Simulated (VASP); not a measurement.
# MnAu (Pm-3m) in VASP: a series of runs

One crystal, MnAu, is run at these levels: r2SCAN; tasks: single point.

All numbers are computed with VASP 6.6.1; they aren't measurements. Logs are shortened: lines on timing, memory, paths and dates and some standing lists are left out, and cuts for length are marked.

## 1. The structure

Symmetry: Pm-3m, No. 221, cubic system. Conventional cell: a = 3.208 Å, b = 3.208 Å, c = 3.208 Å, α = 90.00°, β = 90.00°, γ = 90.00°. Mn (site symmetry m-3m) is surrounded by 8 Au at 2.78 Å. Au (site symmetry m-3m) has 8 Mn at 2.78 Å as nearest neighbours.

The cell comes from a database or a generator and needn't be the stable form of this composition.

## 2. Single point, r2SCAN, collinear spin, typed start

File POSCAR:

```
MnAu
1.0
    3.2077580700      0.0000000000      0.0000000000
    0.0000000000      3.2077580700      0.0000000000
    0.0000000000      0.0000000000      3.2077580700
Mn Au
1 1
Direct
    0.5000000000      0.5000000000      0.5000000000
    0.0000000000      0.0000000000      0.0000000000
```

File INCAR.step1:

```
PREC = Accurate
ENCUT = 520
ISMEAR = 0
SIGMA = 0.05
LREAL = False
LASPH = True
NELM = 150
ISPIN = 2
MAGMOM = 4 0
LMAXMIX = 4
NBANDS = 23
GGA = PE
ALGO = Normal
EDIFF = 1E-4
LWAVE = True
LCHARG = False
```

File INCAR.step2:

```
PREC = Accurate
ENCUT = 520
EDIFF = 1E-7
ISMEAR = 0
SIGMA = 0.05
LREAL = False
LASPH = True
NELM = 150
ALGO = Normal
ISIF = 2
LWAVE = False
LCHARG = True
ISPIN = 2
MAGMOM = 4 0
LORBIT = 11
LMAXMIX = 4
METAGGA = R2SCAN
LMIXTAU = True
LELF = True
LVHAR = True
NBANDS = 23
ISTART = 1
```

File KPOINTS:

```
regular mesh
0
Gamma
  13 13 13
```

Potentials or basis: VASP PAW PBE potentials, release 64 (Mn_pv, Au).

Command:

```bash
$ cat potpaw_PBE.64/Mn_pv/POTCAR potpaw_PBE.64/Au/POTCAR > POTCAR
$ cp INCAR.step1 INCAR
$ mpirun -np 1 vasp_std > vasp.out
$ cp INCAR.step2 INCAR
$ mpirun -np 1 vasp_std > vasp.out
```

OUTCAR:

```text
PREC = Accurate
   ENCUT = 520
   EDIFF = 1E-7
   ISMEAR = 0
   LREAL = False
   LASPH = True
   NELM = 150
   ISIF = 2
   ISPIN = 2
   LORBIT = 11
   METAGGA = R2SCAN
   ISTART = 1

 ion  position               nearest neighbor table
   1  0.500  0.500  0.500-   2 2.78   2 2.78   2 2.78   2 2.78   2 2.78   2 2.78   2 2.78   2 2.78

   2  0.000  0.000  0.000-   1 2.78   1 2.78   1 2.78   1 2.78   1 2.78   1 2.78   1 2.78   1 2.78

  LATTYP: Found a simple cubic cell.
 ALAT       =     3.2077580700

  Lattice vectors:

 A1 = (   3.2077580700,   0.0000000000,   0.0000000000)
 A2 = (   0.0000000000,   3.2077580700,   0.0000000000)
 A3 = (   0.0000000000,   0.0000000000,   3.2077580700)

Analysis of symmetry for initial positions (statically):
=====================================================================
 Subroutine PRICEL returns:
 Original cell was already a primitive cell.

 Routine SETGRP: Setting up the symmetry group for a
 simple cubic supercell.

 Subroutine GETGRP returns: Found 48 space group operations
 (whereof 48 operations were pure point group operations)
 out of a pool of 48 trial point group operations.

The static configuration has the point symmetry O_h .

Analysis of symmetry for dynamics (positions and initial velocities):
=====================================================================
 Subroutine PRICEL returns:
 Original cell was already a primitive cell.

 Routine SETGRP: Setting up the symmetry group for a
 simple cubic supercell.

 Subroutine GETGRP returns: Found 48 space group operations
 (whereof 48 operations were pure point group operations)
 out of a pool of 48 trial point group operations.

The dynamic configuration has the point symmetry O_h .

Analysis of structural, dynamic, and magnetic symmetry:
=====================================================================
 Subroutine PRICEL returns:
 Original cell was already a primitive cell.

 Routine SETGRP: Setting up the symmetry group for a
 simple cubic supercell.

 Subroutine GETGRP returns: Found 48 space group operations
 (whereof 48 operations were pure point group operations)
 out of a pool of 48 trial point group operations.

The overall configuration has the point symmetry O_h .

 Subroutine INISYM returns: Found 48 space group operations
 (whereof 48 operations are pure point group operations),
 and found     1 'primitive' translations

----------------------------------------------------------------------------------------

[... 116 lines left out ...]
   LORBIT       =     11    0 simple, 1 ext, 2 COOP (PROOUT), +10 PAW based schemes
   METAGGA = R2SCAN    functional components
   LHFCALC =     F    Hartree Fock is set to
   AEXX    =    0.0000 exact exchange contribution
   IVDW    =     0    specifies the selected vdW correction
   LEPSILON=     F    determine dielectric tensor
   LRPA    =     F    only Hartree local field effects (RPA)
 spin polarized calculation
 Gauss-broadening in eV      SIGMA  =   0.05
  energy-cutoff  :      520.00
  volume of cell :       33.01
 maximum number of plane-waves:       912
 NGX is ok and might be reduce to    24
   NGX = 11   NGY = 11   NGZ = 11

 number of electron      24.0000037 magnetization       4.3180287

 Free energy of the ion-electron system (eV)
  ---------------------------------------------------
  ext. energy  EPLUGINS =         0.00000000
  ---------------------------------------------------
  free energy    TOTEN  =       -66.01083142 eV

  energy without entropy =      -66.00979257  energy(sigma->0) =      -66.01031200

 E-fermi :   8.6542     XC(G=0): -13.2111

 val. band max:        8.6366927750   @ k =   0.3846   0.3846   0.2308
 cond. band min:       8.6662922632   @ k =   0.4615   0.4615   0.1538
 fundamental gap:      0.0295994882
 Fermi energy:         8.6541651465

 spin component 1

 k-point     1 :       0.0000    0.0000    0.0000
  band No.  band energies     occupation
      1     -44.3420      1.00000
      2     -44.3420      1.00000
      3     -44.3420      1.00000
      4      -1.1783      1.00000
      5       1.7638      1.00000
      6       1.7638      1.00000
[... 613 lines left out ...]
     22      28.7415      0.00000
     23      28.8183      0.00000

 [... further k-points ...]

 spin component 2

 k-point     1 :       0.0000    0.0000    0.0000
  band No.  band energies     occupation
      1     -38.5636      1.00000
      2     -38.5636      1.00000
      3     -38.5636      1.00000
      4      -1.0224      1.00000
      5       2.1897      1.00000
      6       2.1897      1.00000
[... 613 lines left out ...]
     22      29.5386      0.00000
     23      29.9366      0.00000

 [... further k-points ...]

------------------------ aborting loop because EDIFF is reached ----------------------------------------

  FORCE on cell =-STRESS in cart. coord.  units (eV):
  Direction    XX          YY          ZZ          XY          YZ          ZX
  --------------------------------------------------------------------------------------
  -------------------------------------------------------------------------------------
  Total        0.0500359      0.0500359      0.0500359      0.0000000      0.0000000     -0.0000000
  in kB        2.4287763      2.4287763      2.4287763      0.0000000      0.0000000     -0.0000000
  external PRESSURE =       2.4287763 kB  Pullay stress =       0.0000000 kB

 VOLUME and BASIS-vectors are now :
 -----------------------------------------------------------------------------
  energy-cutoff  :      520.00
  volume of cell :       33.01
      direct lattice vectors                 reciprocal lattice vectors
     3.207758070  0.000000000  0.000000000     0.311744208  0.000000000  0.000000000
     0.000000000  3.207758070  0.000000000     0.000000000  0.311744208  0.000000000
     0.000000000  0.000000000  3.207758070     0.000000000  0.000000000  0.311744208

 POSITION                                       TOTAL-FORCE (eV/Angst)
 -----------------------------------------------------------------------------------
      1.60388      1.60388      1.60388         0.000000      0.000000      0.000000
      0.00000      0.00000      0.00000         0.000000      0.000000      0.000000
 -----------------------------------------------------------------------------------
    total drift:                                0.000000      0.000000     -0.000000

  FREE ENERGIE OF THE ION-ELECTRON SYSTEM (eV)
  ---------------------------------------------------
  free  energy   TOTEN  =       -66.0108314215 eV

  energy  without entropy=      -66.0097925685  energy(sigma->0) =      -66.01031200

 total charge

# of ion       s       p       d       tot
------------------------------------------
    1        0.290   6.210   4.894  11.394
    2        0.677   0.429   8.670   9.776
--------------------------------------------------
tot          0.967   6.639  13.563  21.170

 magnetization (x)

# of ion       s       p       d       tot
------------------------------------------
    1        0.031   0.025   4.098   4.154
    2       -0.059  -0.045   0.144   0.040
--------------------------------------------------
tot         -0.029  -0.020   4.242   4.194
```

OSZICAR.step1:

```text
N       E                     dE             d eps       ncg     rms          rms(c)
DAV:   1     0.205501617553E+03    0.20550E+03   -0.13283E+04  7799   0.119E+03
DAV:   2    -0.611042065534E+01   -0.21161E+03   -0.20104E+03  8099   0.326E+02
DAV:   3    -0.131237778755E+02   -0.70134E+01   -0.69811E+01  9072   0.657E+01
DAV:   4    -0.131892400752E+02   -0.65462E-01   -0.65455E-01  8792   0.611E+00
DAV:   5    -0.131904179445E+02   -0.11779E-02   -0.11779E-02  9247   0.829E-01    0.117E+01
DAV:   6    -0.124421649238E+02    0.74825E+00   -0.82246E+00  8575   0.247E+01    0.880E+00
DAV:   7    -0.122878511144E+02    0.15431E+00   -0.25961E+00  8736   0.188E+01    0.578E+00
DAV:   8    -0.122419996563E+02    0.45851E-01   -0.20651E-01  8687   0.404E+00    0.305E+00
DAV:   9    -0.122379072620E+02    0.40924E-02   -0.24178E-02  8894   0.136E+00    0.154E+00
DAV:  10    -0.122369538318E+02    0.95343E-03   -0.69337E-03  8666   0.736E-01    0.249E-01
DAV:  11    -0.122370514277E+02   -0.97596E-04   -0.12606E-03  8246   0.350E-01    0.748E-02
DAV:  12    -0.122370753610E+02   -0.23933E-04   -0.86819E-05  5633   0.738E-02
   1 F= -.12237075E+02 E0= -.12236101E+02  d E =-.194775E-02  mag=     4.2043
```

It took 2.9 min on 1 thread of Intel Xeon Platinum 8375C at 2.90GHz (Ice Lake), shared host; peak memory 0.23 GiB.

What came out:

```
Free energy                                           : -66.0108 eV
Pressure                                              : 0.2 GPa
Band gap on the k mesh                                : none (metal or under the smearing width)
Net moment                                            : 4.32 μB per cell
Site moments                                          : Mn +4.15; Au +0.04 μB
Valence electrons inside the program's atomic spheres : Mn 11.39; Au 9.78
```

Caveat: the PAW data sets were made with another functional, which shifts forces and pressure a little. Spin-orbit coupling is left out, which matters for the levels of Au.

## 3. Single point, r2SCAN, collinear spin, typed start

POSCAR is that of step 2.

File INCAR.step1:

```
PREC = Accurate ; ENCUT = 520
ISMEAR = -5 ; SIGMA = 0.1
LREAL = False ; LASPH = True
NELM = 150 ; ISPIN = 2
MAGMOM = 4 0 ; LMAXMIX = 4
NBANDS = 23 ; GGA = PE
ALGO = Normal ; EDIFF = 1E-4
LWAVE = True ; LCHARG = False
```

File INCAR.step2:

```
PREC = Accurate ; ENCUT = 520
EDIFF = 1E-7 ; ISMEAR = -5
SIGMA = 0.1 ; LREAL = False
LASPH = True ; NELM = 150
ALGO = Normal ; ISIF = 2
LWAVE = False ; LCHARG = False
ISPIN = 2 ; MAGMOM = 4 0
LORBIT = 11 ; LMAXMIX = 4
METAGGA = R2SCAN ; LMIXTAU = True
NBANDS = 23 ; ISTART = 1
```

KPOINTS is that of step 2.

Potentials or basis: VASP PAW PBE potentials, release 64 (Mn_pv, Au).

Command:

```bash
$ cat potpaw_PBE.64/Mn_pv/POTCAR potpaw_PBE.64/Au/POTCAR > POTCAR
$ cp INCAR.step1 INCAR
$ mpirun -np 1 vasp_std > vasp.out
$ cp INCAR.step2 INCAR
$ mpirun -np 1 vasp_std > vasp.out
```

Run time: 3 min. Hardware: 1 thread of Intel Xeon Platinum 8375C at 2.90GHz (Ice Lake), shared host; peak memory 0.24 GiB.

The run converged. Its results:

```yaml
Free_energy: -66.0115 eV
Pressure: 0.5 GPa
Band_gap_on_the_k_mesh: none (metal or under the smearing width)
Net_moment: 4.33 μB per cell
Site_moments: Mn +4.16; Au +0.04 μB
Valence_electrons_inside_the_program's_atomic_spheres: Mn 11.39; Au 9.78
```

Levels at points of the mesh, in eV from the Fermi level:
Spin up:
```
           k point  band 10  band 11  band 12  band 13  band 14  band 15  band 16  band 17  band 18  band 19
(0.00, 0.00, 0.00)    -3.20    -3.20    -2.32    -2.32    -2.32     6.27     6.27     6.27    11.79    13.47
```
Spin down:
| k point | band 6 | band 7 | band 8 | band 9 | band 10 | band 11 | band 12 | band 13 | band 14 | band 15 |
| --- | --- | --- | --- | --- | --- | --- | --- | --- | --- | --- |
| (0.00, 0.00, 0.00) | -6.42 | -4.33 | -4.33 | -4.33 | 1.45 | 1.45 | 2.50 | 2.50 | 2.50 | 6.74 |

Caveat: the PAW data sets were made with another functional, which shifts forces and pressure a little; tetrahedron occupations give inexact forces and stress in metals. Spin-orbit coupling is left out, which matters for the levels of Au.
